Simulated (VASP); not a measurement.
# TaO2 (P4_2/mnm) in VASP: notebook

TaO2 is run at these levels: PBEsol; tasks: single point.

Program: VASP 6.6.1. These are calculated values, not measurements. Logs are shortened: lines on timing, memory, paths and dates and some standing lists are left out, and cuts for length are marked.

**1. The cell of the first run**

Symmetry: P4_2/mnm, No. 136, tetragonal system. The conventional cell has a = 5.347 Å, b = 5.347 Å, c = 2.965 Å, α = 90.00°, β = 90.00°, γ = 90.00°. Within 3.0 Å of Ta (site symmetry mmm) lie 6 O at 2.17 to 2.19 Å and 2 Ta at 2.96 Å. O (site symmetry m2m) has 3 Ta at 2.17 to 2.19 Å and 10 O at 2.96 to 3.08 Å within 3.1 Å.

**2. Single point, PBEsol (strain +0.080 along x and y, +0.040 along z)**

INCAR

```
PREC = Accurate
ENCUT = 520
EDIFF = 1E-7
ISMEAR = 0
SIGMA = 0.15
LREAL = False
LASPH = True
NELM = 80
ALGO = Normal
ISIF = 2
LWAVE = False
LCHARG = False
GGA = PS
NBANDS = 32
```

KPOINTS

```
Automatic mesh
0
Gamma
  10 10 16
```

POSCAR

```
TaO2
1.0
    5.3470203588      0.0000000000      0.0000000000
    0.0000000000      5.3470203588      0.0000000000
    0.0000000000      0.0000000000      2.9648571051
Ta O
2 4
Direct
    0.0000000000      0.0000000000      0.5000000000
    0.5000000000      0.5000000000      0.0000000000
    0.7134360094      0.2865639906      0.5000000000
    0.2865639906      0.7134360094      0.5000000000
    0.2134360094      0.2134360094      0.0000000000
    0.7865639906      0.7865639906      0.0000000000
```

Potentials or basis: VASP PAW PBE potentials, release 64 (Ta_pv, O).

Command:

```sh
> cat potpaw_PBE.64/Ta_pv/POTCAR potpaw_PBE.64/O/POTCAR > POTCAR
> mpirun -np 1 vasp_std > vasp.out
```

OUTCAR:

```text
PREC = Accurate
   ENCUT = 520
   EDIFF = 1E-7
   ISMEAR = 0
   LREAL = False
   LASPH = True
   NELM = 80
   ISIF = 2
   GGA = PS

 ion  position               nearest neighbor table
   1  0.000  0.000  0.500-   3 2.17   4 2.17   5 2.19   6 2.19   5 2.19   6 2.19
   2  0.500  0.500  0.000-   5 2.17   6 2.17   3 2.19   4 2.19   3 2.19   4 2.19
   3  0.713  0.287  0.500-   1 2.17   2 2.19   2 2.19
   4  0.287  0.713  0.500-   1 2.17   2 2.19   2 2.19
   5  0.213  0.213  0.000-   2 2.17   1 2.19   1 2.19
   6  0.787  0.787  0.000-   2 2.17   1 2.19   1 2.19

  LATTYP: Found a simple tetragonal cell.
 ALAT       =     5.3470203588
 C/A-ratio  =     0.5544877158

  Lattice vectors:

 A1 = (   5.3470203588,   0.0000000000,   0.0000000000)
 A2 = (   0.0000000000,   5.3470203588,   0.0000000000)
 A3 = (   0.0000000000,   0.0000000000,   2.9648571051)

Analysis of symmetry for initial positions (statically):
=====================================================================
 Subroutine PRICEL returns:
 Original cell was already a primitive cell.

 Routine SETGRP: Setting up the symmetry group for a
 simple tetragonal supercell.

 Subroutine GETGRP returns: Found 16 space group operations
 (whereof  8 operations were pure point group operations)
 out of a pool of 16 trial point group operations.

The static configuration has the point symmetry D_2h.
 The point group associated with its full space group is D_4h.

Analysis of symmetry for dynamics (positions and initial velocities):
=====================================================================
 Subroutine PRICEL returns:
 Original cell was already a primitive cell.

 Routine SETGRP: Setting up the symmetry group for a
 simple tetragonal supercell.

 Subroutine GETGRP returns: Found 16 space group operations
 (whereof  8 operations were pure point group operations)
 out of a pool of 16 trial point group operations.

The dynamic configuration has the point symmetry D_2h.
 The point group associated with its full space group is D_4h.

 Subroutine INISYM returns: Found 16 space group operations
 (whereof  8 operations are pure point group operations),
 and found     1 'primitive' translations

----------------------------------------------------------------------------------------

                                     Primitive cell

  volume of cell :      84.7671

  direct lattice vectors                    reciprocal lattice vectors
     5.347020359  0.000000000  0.000000000     0.187020047  0.000000000  0.000000000
     0.000000000  5.347020359  0.000000000     0.000000000  0.187020047  0.000000000
     0.000000000  0.000000000  2.964857105     0.000000000  0.000000000  0.337284383

  length of vectors
     5.347020359  5.347020359  2.964857105     0.187020047  0.187020047  0.337284383

  position of ions in fractional coordinates (direct lattice)
     0.000000000  0.000000000  0.500000000
     0.500000000  0.500000000  0.000000000
     0.713436009  0.286563991  0.500000000
     0.286563991  0.713436009  0.500000000
     0.213436009  0.213436009  0.000000000
     0.786563991  0.786563991  0.000000000

  ion indices of the primitive-cell ions
   primitive index   ion index
                 1           1
                 2           2
                 3           3
                 4           4
                 5           5
                 6           6

----------------------------------------------------------------------------------------

 KPOINTS: Automatic mesh

Automatic generation of k-mesh.
 Grid dimensions read from file:
 generate k-points for:   10   10   16

 Generating k-lattice:

  Cartesian coordinates                     Fractional coordinates (reciprocal lattice)
     0.018702005  0.000000000  0.000000000     0.100000000  0.000000000  0.000000000
     0.000000000  0.018702005  0.000000000     0.000000000  0.100000000  0.000000000
     0.000000000  0.000000000  0.021080274     0.000000000  0.000000000  0.062500000

  Length of vectors
     0.018702005  0.018702005  0.021080274

  Shift w.r.t. Gamma in fractional coordinates (k-lattice)
     0.000000000  0.000000000  0.000000000

 Subroutine IBZKPT returns following result:
 ===========================================

 Found    189 irreducible k-points:

 Following reciprocal coordinates:
            Coordinates               Weight
  0.000000  0.000000  0.000000      1.000000
  0.100000  0.000000  0.000000      4.000000
  0.200000  0.000000  0.000000      4.000000
  0.300000  0.000000  0.000000      4.000000
  0.400000  0.000000  0.000000      4.000000
  0.500000  0.000000  0.000000      2.000000
[... 16 lines left out ...]
  0.100000  0.000000  0.062500      8.000000
  0.200000  0.000000  0.062500      8.000000
 [... further k-points ...]
   k-points           NKPTS =    189   k-points in BZ     NKDIM =    189   number of bands    NBANDS=     32
   number of dos      NEDOS =    301   number of ions     NIONS =      6
   total plane-waves  NPLWV =  38400
   dimension x,y,z NGX =    40 NGY =   40 NGZ =   24
   dimension x,y,z NGXF=    80 NGYF=   80 NGZF=   48
   ions per type =               2   4
   NGX,Y,Z   is equivalent  to a cutoff of  12.44, 12.44, 13.46 a.u.
   NGXF,Y,Z  is equivalent  to a cutoff of  24.87, 24.87, 26.91 a.u.
 SYSTEM =  unknown system
   PREC   = accura    normal or accurate (medium, high low for compatibility)
   ISTART =      0    job   : 0-new  1-cont  2-samecut
   ICHARG =      2    charge: 1-file 2-atom 10-const
   ISPIN  =      1    spin polarized calculation?
   LNONCOLLINEAR =      F non collinear calculations
   LSORBIT =      F    spin-orbit coupling
   LASPH  =      T    aspherical Exc in radial PAW
   ENCUT  =  520.0 eV  38.22 Ry    6.18 a.u.   9.94  9.94  5.51*2*pi/ulx,y,z
   NELM   =     80;   NELMIN=  2; NELMDL= -5     # of ELM steps
   EDIFF  = 0.1E-06   stopping-criterion for ELM
   LREAL  =      F    real-space projection
   EDIFFG = 0.1E-05   stopping-criterion for IOM
   NSW    =      0    number of steps for IOM
   IBRION =     -1    ionic relax: 0-MD 1-quasi-New 2-CG
   NFREE  =      0    steps in history (QN), initial steepest desc. (CG)
   ISIF   =      2    stress and relaxation
   ISYM   =      2    0-nonsym 1-usesym 2-fastsym
   POTIM  = 0.5000    time-step for ionic-motion
   TEBEG  =    0.0;   TEEND  =   0.0 temperature during run
   PSTRESS=    0.0 pullay stress
   NELECT =      46.0000    total number of electrons
   NUPDOWN=      -1.0000    fix difference up-down
   EMIN   =  10.00;   EMAX   =-10.00  energy-range for DOS
   EFERMI =   0.00;   METHOD = LEGACY
   ISMEAR =     0;   SIGMA  =   0.15  broadening in eV -4-tet -1-fermi 0-gaus
   EFERMI_NEDOS =   21; number of points for ismear=-14 and -15
   IALGO  =     38    algorithm
   IMIX   =      4    mixing-type and parameters
     AMIX     =   0.40;   BMIX     =  1.00
     AMIX_MAG =   1.60;   BMIX_MAG =  1.00
  volume/ion in A,a.u.               =      14.13        95.34
  Fermi-wavevector in a.u.,A,eV,Ry     =   1.335319  2.523387 24.260226  1.783076
  Thomas-Fermi vector in A             =   2.464032
   LORBIT       =      0    0 simple, 1 ext, 2 COOP (PROOUT), +10 PAW based schemes
   GGA     = PS    functional components
   LHFCALC =     F    Hartree Fock is set to
   AEXX    =    0.0000 exact exchange contribution
   IVDW    =     0    specifies the selected vdW correction
   LEPSILON=     F    determine dielectric tensor
   LRPA    =     F    only Hartree local field effects (RPA)
 non-spin polarized calculation
 Gauss-broadening in eV      SIGMA  =   0.15
  energy-cutoff  :      520.00
  volume of cell :       84.77
 maximum number of plane-waves:      2308
 NGX is ok and might be reduce to    40
   NGX = 19   NGY = 19   NGZ = 11

 number of electron      45.9999966 magnetization

 Free energy of the ion-electron system (eV)
  ---------------------------------------------------
  ext. energy  EPLUGINS =         0.00000000
  ---------------------------------------------------
  free energy    TOTEN  =       -59.85846379 eV

  energy without entropy =      -59.82850685  energy(sigma->0) =      -59.84348532

 E-fermi :   3.4727     XC(G=0): -10.7177

 val. band max:        3.4717774655   @ k =   0.3000   0.2000   0.3750
 cond. band min:       3.4727757114   @ k =   0.4000   0.3000   0.4375
 fundamental gap:      0.0009982458
 Fermi energy:         3.4726643402

 k-point     1 :       0.0000    0.0000    0.0000
  band No.  band energies     occupation
      1     -33.0559      2.00000
      2     -33.0559      2.00000
      3     -32.7860      2.00000
      4     -32.7860      2.00000
      5     -32.5313      2.00000
      6     -32.5215      2.00000
[... 24 lines left out ...]
     31       8.4221      0.00000
     32       8.4221      0.00000

 k-point     2 :       0.1000    0.0000    0.0000
  band No.  band energies     occupation
      1     -33.0555      2.00000
      2     -33.0555      2.00000
      3     -32.7865      2.00000
      4     -32.7864      2.00000
      5     -32.5310      2.00000
      6     -32.5217      2.00000
[... 24 lines left out ...]
     31       8.3799      0.00000
     32       8.3858      0.00000

 k-point     3 :       0.2000    0.0000    0.0000
  band No.  band energies     occupation
      1     -33.0545      2.00000
      2     -33.0545      2.00000
      3     -32.7877      2.00000
      4     -32.7876      2.00000
      5     -32.5303      2.00000
      6     -32.5224      2.00000
[... 24 lines left out ...]
     31       8.2668      0.00000
     32       8.2858      0.00000

 k-point     4 :       0.3000    0.0000    0.0000
  band No.  band energies     occupation
      1     -33.0533      2.00000
      2     -33.0532      2.00000
      3     -32.7891      2.00000
      4     -32.7891      2.00000
      5     -32.5292      2.00000
      6     -32.5235      2.00000
[... 24 lines left out ...]
     31       8.1207      0.00000
     32       8.1492      0.00000

 k-point     5 :       0.4000    0.0000    0.0000
  band No.  band energies     occupation
      1     -33.0523      2.00000
      2     -33.0522      2.00000
      3     -32.7903      2.00000
      4     -32.7903      2.00000
      5     -32.5279      2.00000
      6     -32.5249      2.00000
[... 584 lines left out ...]
     31       8.4044      0.00000
     32       8.4044      0.00000

 k-point    22 :       0.0000    0.0000    0.0625
  band No.  band energies     occupation
      1     -33.0536      2.00000
      2     -33.0536      2.00000
      3     -32.7822      2.00000
      4     -32.7822      2.00000
      5     -32.5551      2.00000
      6     -32.5457      2.00000
[... 24 lines left out ...]
     31       8.3848      0.00000
     32       8.3848      0.00000

 k-point    23 :       0.1000    0.0000    0.0625
  band No.  band energies     occupation
      1     -33.0532      2.00000
      2     -33.0532      2.00000
      3     -32.7826      2.00000
      4     -32.7826      2.00000
      5     -32.5549      2.00000
      6     -32.5459      2.00000
[... 24 lines left out ...]
     31       8.3374      0.00000
     32       8.3425      0.00000

 k-point    24 :       0.2000    0.0000    0.0625
  band No.  band energies     occupation
      1     -33.0523      2.00000
      2     -33.0523      2.00000
      3     -32.7838      2.00000
      4     -32.7837      2.00000
      5     -32.5542      2.00000
      6     -32.5465      2.00000
[... 24 lines left out ...]
     31       8.2078      0.00000
     32       8.2235      0.00000

 [... further k-points ...]

------------------------ aborting loop because EDIFF is reached ----------------------------------------

  FORCE on cell =-STRESS in cart. coord.  units (eV):
  Direction    XX          YY          ZZ          XY          YZ          ZX
  --------------------------------------------------------------------------------------
  -------------------------------------------------------------------------------------
  Total      -19.4512670    -19.4512670    -15.7075305     -0.0000000      0.0000000      0.0000000
  in kB     -367.6470069   -367.6470069   -296.8869113     -0.0000000      0.0000000      0.0000000
  external PRESSURE =    -344.0603084 kB  Pullay stress =       0.0000000 kB

 VOLUME and BASIS-vectors are now :
 -----------------------------------------------------------------------------
  energy-cutoff  :      520.00
  volume of cell :       84.77
      direct lattice vectors                 reciprocal lattice vectors
     5.347020359  0.000000000  0.000000000     0.187020047  0.000000000  0.000000000
     0.000000000  5.347020359  0.000000000     0.000000000  0.187020047  0.000000000
     0.000000000  0.000000000  2.964857105     0.000000000  0.000000000  0.337284383

 POSITION                                       TOTAL-FORCE (eV/Angst)
 -----------------------------------------------------------------------------------
      0.00000      0.00000      1.48243         0.000000     -0.000000     -0.000000
      2.67351      2.67351      0.00000         0.000000     -0.000000     -0.000000
      3.81476      1.53226      1.48243        -0.334532      0.334532     -0.000000
      1.53226      3.81476      1.48243         0.334532     -0.334532      0.000000
      1.14125      1.14125      0.00000        -0.334532     -0.334532      0.000000
      4.20577      4.20577      0.00000         0.334532      0.334532     -0.000000
 -----------------------------------------------------------------------------------
    total drift:                               -0.000000      0.000000     -0.000000

  FREE ENERGIE OF THE ION-ELECTRON SYSTEM (eV)
  ---------------------------------------------------
  free  energy   TOTEN  =       -59.8584637868 eV

  energy  without entropy=      -59.8285068469  energy(sigma->0) =      -59.84348532
```

Run time: 12 min. Hardware: 1 thread of AMD EPYC 7R13, shared host; peak memory 0.46 GiB.

Results:

```yaml
Free_energy: -59.8585 eV
Pressure: -34.4 GPa
Largest_force: 0.473 eV/Å
Band_gap_on_the_k_mesh: zero (bands 23 and 24 overlap by 2.29 eV)
```

Forces on the atoms (eV/Å):
```
Ta   0.000  0.000  0.000
Ta   0.000  0.000  0.000
O   -0.335  0.335  0.000
O    0.335 -0.335  0.000
O   -0.335 -0.335  0.000
O    0.335  0.335  0.000
```

Levels at points of the mesh, in eV from the Fermi level:
```csv
k point,band 20,band 21,band 22,band 23,band 24,band 25,band 26,band 27
"(0.00, 0.00, 0.00)",-3.14,-2.84,-2.51,-1.52,-1.39,0.47,1.59,1.59
"(0.50, 0.00, 0.00)",-3.37,-3.06,-3.06,-0.81,-0.81,1.88,1.88,2.10
"(0.50, 0.50, 0.00)",-3.86,-3.12,-3.12,-1.47,-1.47,1.62,1.62,2.16
"(0.00, 0.00, 0.50)",-4.06,-3.61,-3.61,0.81,0.81,1.27,1.27,3.73
"(0.50, 0.00, 0.50)",-4.14,-3.27,-3.27,-0.38,-0.38,1.69,1.69,3.20
"(0.50, 0.50, 0.50)",-3.53,-3.10,-3.10,0.45,0.45,0.99,0.99,3.68
```

Caveat: the cell differs from its parent crystal (strain +0.080 along x and y, +0.040 along z); the stress differs along the axes, from -37 to -30 GPa; the PAW data sets were made with another functional, which shifts forces and pressure a little; spin-orbit coupling is left out, which moves the levels of the heavy elements.

(Part 1 of 2 ends here.)
